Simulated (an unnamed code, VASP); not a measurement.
## YB6: VASP beside the unnamed code

One calculation is typed for both programs; each brings its own data sets and cutoff. How far apart do they land?

Program: the unnamed code. Level of theory: plane waves, with VASP 6.6.1 beside it; relaxation of cell and atoms at PBEsol. Results are calculated unless marked as measured.

The database entry behind the starting cell differs from later determinations by our own check (about 0.3 % long, ideal inner coordinate), so it need not match the best structure at ambient conditions.

## 1. The structure

Symmetry: Pm-3m, No. 221, cubic system. Conventional cell: a = 4.078 Å, b = 4.078 Å, c = 4.078 Å, α = 90.00°, β = 90.00°, γ = 90.00°. Y has 24 B at 3.00 Å nearest. B has 6 B at 1.62 to 2.46 Å and 4 Y at 3.00 Å nearest. Farther neighbours are not listed.

As a file:

```
Y B
1.0
     4.07806    0.00000    0.00000
     0.00000    4.07806    0.00000
     0.00000    0.00000    4.07806
Y B
1 6
Direct
  0.00000 0.00000 0.00000
  0.50000 0.50000 0.80101
  0.50000 0.50000 0.19899
  0.50000 0.80101 0.50000
  0.80101 0.50000 0.50000
  0.50000 0.19899 0.50000
  0.19899 0.50000 0.50000
```

## 2. VASP: relaxation of cell and atoms, PBEsol

The relaxed volume is the usual yardstick between codes: its relative difference is about their pressure difference at one cell divided by the bulk modulus.

Lines of VASP's logs that name or quote its potential files are left out.

Input file INCAR:

```
SYSTEM = YB6
PREC = Accurate
ENCUT = 390
EDIFF = 1E-08
NELM = 120
ISMEAR = 1
SIGMA = 0.2
LREAL = .FALSE.
ALGO = Fast
GGA = PS
NBANDS = 21
LORBIT = 11
LWAVE = .FALSE.
LCHARG = .FALSE.
KPAR = 4
IBRION = 1
NSW = 30
ISIF = 3
EDIFFG = -0.002
POTIM = 0.4
```

Input file POSCAR:

```
YB6
1.0
    4.0780616138      0.0000000000      0.0000000000
    0.0000000000      4.0780616138      0.0000000000
    0.0000000000      0.0000000000      4.0780616138
Y B
1 6
Direct
    0.0000000000      0.0000000000      0.0000000000
    0.5000000000      0.5000000000      0.8010064147
    0.5000000000      0.5000000000      0.1989935853
    0.5000000000      0.8010064147      0.5000000000
    0.8010064147      0.5000000000      0.5000000000
    0.5000000000      0.1989935853      0.5000000000
    0.1989935853      0.5000000000      0.5000000000
```

Input file KPOINTS:

```
Automatic mesh
0
Gamma
8 8 8
0 0 0
```

The projector-augmented-wave data sets are Y_sv and B (PBE family, release 64).

Command:

```console
$ mpirun -np 4 vasp_std
```

Numbers of over 12 decimals in the logs are rounded to 6 here.

The program printed:

```text
[banner, memory and clock lines left out]
running    4 mpi-ranks, on    1 nodes
 distrk:  each k-point on    1 cores,    4 groups
 distr:  one band on    1 cores,    1 groups

 POSCAR found type information on POSCAR Y B
 POSCAR found :  2 types and       7 ions
|                                                                             |
|               ----> ADVICE to this user running VASP <----                  |
|                                                                             |
|     You enforced a specific xc type in the INCAR file but a different       |
|     [... a line on the potential file left out ...]
|     I HOPE YOU KNOW WHAT YOU ARE DOING!                                     |
|                                                                             |

 LDA part: xc-table for (Slater+PW92), standard interpolation
 POSCAR, INCAR and KPOINTS ok, starting setup
 FFT: planning ... GRIDC
 FFT: planning ... GRID_SOFT
 FFT: planning ... GRID
 WAVECAR not read
 entering main loop
       N       E                     dE             d eps       ncg     rms          rms(c)
DAV:   1     0.669235511396E+02    0.66924E+02   -0.11823E+04  1470   0.103E+03
DAV:   2    -0.562308099473E+02   -0.12315E+03   -0.11858E+03  1908   0.229E+02
DAV:   3    -0.603054829538E+02   -0.40747E+01   -0.40480E+01  2228   0.368E+01
DAV:   4    -0.603715981734E+02   -0.66115E-01   -0.65918E-01  2003   0.404E+00
DAV:   5    -0.603732438423E+02   -0.16457E-02   -0.16454E-02  2066   0.550E-01    0.155E+01
RMM:   6    -0.526977304065E+02    0.76755E+01   -0.11084E+01  1508   0.128E+01    0.125E+01
RMM:   7    -0.518627838643E+02    0.83495E+00   -0.11541E+01  1635   0.120E+01    0.117E+01
RMM:   8    -0.518103528314E+02    0.52431E-01   -0.12003E+00  1634   0.557E+00    0.750E+00
RMM:   9    -0.518772269327E+02   -0.66874E-01   -0.60821E-01  1768   0.264E+00    0.870E-01
RMM:  10    -0.518424078777E+02    0.34819E-01   -0.16313E-01  1644   0.180E+00    0.290E-01
RMM:  11    -0.518489786585E+02   -0.65708E-02   -0.64097E-02  1873   0.874E-01    0.364E-01
RMM:  12    -0.518518572904E+02   -0.28786E-02   -0.21064E-02  1812   0.475E-01    0.114E+00
RMM:  13    -0.518530633135E+02   -0.12060E-02   -0.70918E-03  1845   0.303E-01    0.163E+00
RMM:  14    -0.518536771194E+02   -0.61381E-03   -0.24537E-03  1959   0.175E-01    0.200E+00
RMM:  15    -0.518544376898E+02   -0.76057E-03   -0.99848E-04  1930   0.119E-01    0.224E+00
RMM:  16    -0.518519405075E+02    0.24972E-02   -0.35043E-03  1779   0.315E-01    0.797E-01
RMM:  17    -0.518517703259E+02    0.17018E-03   -0.52098E-04  1769   0.134E-01    0.570E-01
RMM:  18    -0.518516868846E+02    0.83441E-04   -0.12715E-04  1872   0.617E-02    0.469E-01
RMM:  19    -0.518515317681E+02    0.15512E-03   -0.32793E-04  1710   0.133E-01    0.953E-02
RMM:  20    -0.518515265551E+02    0.52130E-05   -0.41847E-05  1785   0.366E-02    0.439E-02
RMM:  21    -0.518515247033E+02    0.18518E-05   -0.19212E-05  1808   0.198E-02    0.533E-03
RMM:  22    -0.518515253234E+02   -0.62016E-06   -0.53364E-06  1992   0.975E-03    0.673E-03
 num prob  num prob  num prob  num prob  num prob  num prob  num prob RMM:  23    -0.518515252716E+02    0.51843E-07   -0.13022E-06  1885   0.452E-03    0.426E-04
 num prob  num prob  num prob  num prob  num prob  num prob  num prob  num prob  num prob  num prob  num prob  num prob  num prob  num prob  num prob RMM:  24    -0.518515252676E+02    0.39777E-08   -0.31895E-07  1505   0.270E-03    0.217E-03
 num prob  num prob  num prob  num prob  num prob  num prob  num prob  num prob  num prob  num prob  num prob  num prob  num prob  num prob  num prob  num prob  num prob  num prob  num prob  num prob  num prob  num prob  num prob  num prob  num prob  num prob  num prob  num prob  num prob  num prob  num prob RMM:  25    -0.518515252951E+02   -0.27498E-07   -0.55958E-08  1313   0.186E-03    0.658E-04
 num prob  num prob  num prob  num prob  num prob  num prob  num prob  num prob  num prob  num prob  num prob  num prob  num prob  num prob  num prob  num prob  num prob  num prob  num prob  num prob  num prob  num prob  num prob  num prob  num prob  num prob RMM:  26    -0.518515253017E+02   -0.66429E-08    0.23688E-08  1208   0.166E-03
   1 F= -.51851525E+02 E0= -.51851702E+02  d E =-.518515E+02
[...]
2 F= -.51851280E+02 E0= -.51851416E+02  d E =0.245249E-03
[...]
WARNING in EDDRMM: call to ZHEGV failed, returncode =   6  3     10
[...]
3 F= -.51851662E+02 E0= -.51851826E+02  d E =-.382183E-03
 BRION: g(F)=  0.279E-05 g(S)=  0.188E-05 retain N=  2 mean eig= 0.55
 eig:   0.549  0.549
 bond charge predicted
       N       E                     dE             d eps       ncg     rms          rms(c)
DAV:   1    -0.518516646739E+02   -0.24445E-05   -0.42736E-05  2001   0.444E-02    0.789E-03
RMM:   2    -0.518516636787E+02    0.99516E-06   -0.24234E-06  1544   0.102E-02    0.381E-03
RMM:   3    -0.518516633706E+02    0.30810E-06   -0.16195E-06  1600   0.670E-03    0.348E-03
 num prob  num prob  num prob  num prob  num prob  num prob RMM:   4    -0.518516633498E+02    0.20799E-07   -0.23728E-07  1399   0.254E-03    0.264E-03
 num prob  num prob  num prob RMM:   5    -0.518516632387E+02    0.11113E-06   -0.12407E-07  1363   0.148E-03    0.510E-04
 num prob  num prob  num prob  num prob  num prob  num prob  num prob RMM:   6    -0.518516632447E+02   -0.59492E-08   -0.37466E-08  1130   0.111E-03
   4 F= -.51851663E+02 E0= -.51851826E+02  d E =-.100912E-05
 BRION: g(F)=  0.156E-08 g(S)=  0.178E-09 retain N=  2 mean eig= 0.17
 eig:   0.165  0.165
 reached required accuracy - stopping structural energy minimisation
```

OUTCAR, selected parts (step 2):

```text
ion  position               nearest neighbor table
   1  0.000  0.000  0.000-   2 3.00   3 3.00   4 3.00   5 3.00   6 3.00   7 3.00   4 3.00   5 3.00
                             6 3.00   7 3.00   2 3.00   3 3.00   5 3.00   7 3.00   5 3.00   7 3.00
   2  0.500  0.500  0.801-   3 1.62   4 1.74   5 1.74   6 1.74   7 1.74   1 3.00   1 3.00   1 3.00
                             1 3.00
   3  0.500  0.500  0.199-   2 1.62   4 1.74   5 1.74   6 1.74   7 1.74   1 3.00   1 3.00   1 3.00
                             1 3.00
   4  0.500  0.801  0.500-   6 1.62   3 1.74   5 1.74   2 1.74   7 1.74   1 3.00   1 3.00   1 3.00
                             1 3.00
   5  0.801  0.500  0.500-   7 1.62   3 1.74   4 1.74   6 1.74   2 1.74   1 3.00   1 3.00   1 3.00
                             1 3.00
   6  0.500  0.199  0.500-   4 1.62   3 1.74   2 1.74   5 1.74   7 1.74   1 3.00   1 3.00   1 3.00
                             1 3.00
   7  0.199  0.500  0.500-   5 1.62   3 1.74   4 1.74   2 1.74   6 1.74   1 3.00   1 3.00   1 3.00
                             1 3.00

  LATTYP: Found a simple cubic cell.
 ALAT       =     4.0780616138

 Subroutine GETGRP returns: Found 48 space group operations
 (whereof 48 operations were pure point group operations)

The static configuration has the point symmetry O_h .

 Found     35 irreducible k-points:

   k-points           NKPTS =     35   k-points in BZ     NKDIM =     35   number of bands    NBANDS=     21

   dimension x,y,z NGX =    28 NGY =   28 NGZ =   28
   dimension x,y,z NGXF=    56 NGYF=   56 NGZF=   56

   ENCUT  =  390.0 eV  28.66 Ry    5.35 a.u.   6.57  6.57  6.57*2*pi/ulx,y,z

   NELECT =      29.0000    total number of electrons

 k-points in reciprocal lattice and weights: Automatic mesh
   0.00000000  0.00000000  0.00000000       0.002
   0.12500000  0.00000000  0.00000000       0.012
   0.25000000  0.00000000  0.00000000       0.012
   0.37500000  0.00000000  0.00000000       0.012
   0.50000000  0.00000000  0.00000000       0.006
   0.12500000  0.12500000  0.00000000       0.023
   0.25000000  0.12500000  0.00000000       0.047
   0.37500000  0.12500000  0.00000000       0.047
   0.50000000  0.12500000  0.00000000       0.023
[...]
0.50000000  0.50000000  0.37500000       0.012
   0.50000000  0.50000000  0.50000000       0.002

 average (electrostatic) potential at core
       1 -35.4506       2 -26.1760       3 -26.1760       4 -26.1760       5 -26.1760
       6 -26.1760       7 -26.1760

 E-fermi :   6.5055

 k-point     1 :       0.0000    0.0000    0.0000
  band No.  band energies     occupation
    ...
     10      -0.5416      2.00000
     11      -0.5416      2.00000
     12       4.5441      2.00000
     13       4.5441      2.00000
     14       4.5441      2.00000
     15       7.5603     -0.00000
     16       7.5603     -0.00000
     17       7.6355     -0.00000
     18       7.6355     -0.00000
     19       7.6355     -0.00000
    ...

 k-point     2 :       0.1250    0.0000    0.0000
  band No.  band energies     occupation
    ...
     11       0.2880      2.00000
     12       4.1097      2.00000
     13       4.1097      2.00000
     14       4.6203      2.00000
     15       6.2049      2.05503
     16       7.7057     -0.00000
     17       8.1792     -0.00000
     18       8.1792     -0.00000
     19       9.0879     -0.00000
     20       9.3560     -0.00000
    ...

 k-point     3 :       0.2500    0.0000    0.0000
  band No.  band energies     occupation
    ...
     11       1.5953      2.00000
     12       3.3714      2.00000
     13       3.3714      2.00000
     14       4.8270      2.00000
     15       5.0277      2.00000
     16       8.0964     -0.00000
     17       8.3001     -0.00000
     18       8.3001     -0.00000
     19       8.8512     -0.00000
     20       9.8371     -0.00000
    ...

  Total       -0.0001039     -0.0001039     -0.0001039      0.0000000      0.0000000      0.0000000
  in kB       -0.0024553     -0.0024553     -0.0024553      0.0000000      0.0000000      0.0000000
  external PRESSURE =      -0.0024553 kB  Pullay stress =       0.0000000 kB

  energy-cutoff  :      390.00
  volume of cell :       67.77
      direct lattice vectors                 reciprocal lattice vectors
     4.076981337  0.000000000 -0.000000000     0.245279514  0.000000000  0.000000000
    -0.000000000  4.076981337  0.000000000    -0.000000000  0.245279514  0.000000000
    -0.000000000 -0.000000000  4.076981337     0.000000000 -0.000000000  0.245279514

 POSITION                                       TOTAL-FORCE (eV/Angst)
 -----------------------------------------------------------------------------------
     -0.00000     -0.00000      0.00000         0.000000      0.000000      0.000000
      2.03849      2.03849      3.26644        -0.000000     -0.000000      0.000082
      2.03849      2.03849      0.81054         0.000000      0.000000     -0.000082
      2.03849      3.26644      2.03849        -0.000000      0.000082      0.000000
      3.26644      2.03849      2.03849         0.000082      0.000000     -0.000000
      2.03849      0.81054      2.03849         0.000000     -0.000082     -0.000000
      0.81054      2.03849      2.03849        -0.000082     -0.000000      0.000000
 -----------------------------------------------------------------------------------
    total drift:                               -0.000000     -0.000000     -0.000000

  FREE ENERGIE OF THE ION-ELECTRON SYSTEM (eV)
  ---------------------------------------------------
  free  energy   TOTEN  =       -51.8516632447 eV

  energy  without entropy=      -51.8521521241  energy(sigma->0) =      -51.85182620

 reached required accuracy - stopping structural energy minimisation

 total charge
# of ion       s       p       d       f       tot
--------------------------------------------------
    1        2.103   6.181   0.907   0.058   9.249
    2        0.703   1.408   0.000   0.000   2.111
    3        0.703   1.408   0.000   0.000   2.111
    4        0.703   1.408   0.000   0.000   2.111
    5        0.703   1.408   0.000   0.000   2.111
    6        0.703   1.408   0.000   0.000   2.111
    7        0.703   1.408   0.000   0.000   2.111
--------------------------------------------------
tot          6.323  14.629   0.907   0.058  21.917

[... 3 further parts left out ...]
```

This run has no spin polarisation. Its electron count is odd, so without a moment it is a metal by construction.

[end of part 1 of 2]

[Lines on the potential files, build, host, timing and source positions are cut from VASP's logs without a mark.]

[Logs are printed without paths, hosts, clocks, repeated set-up lines and the standing remarks that a program may print on its own settings, such as how far it seeks lower states.]

[Hosts, paths, dates, database ids (printed as entryN), source tags and the programs' standing remarks are cut or masked in the printed files.]
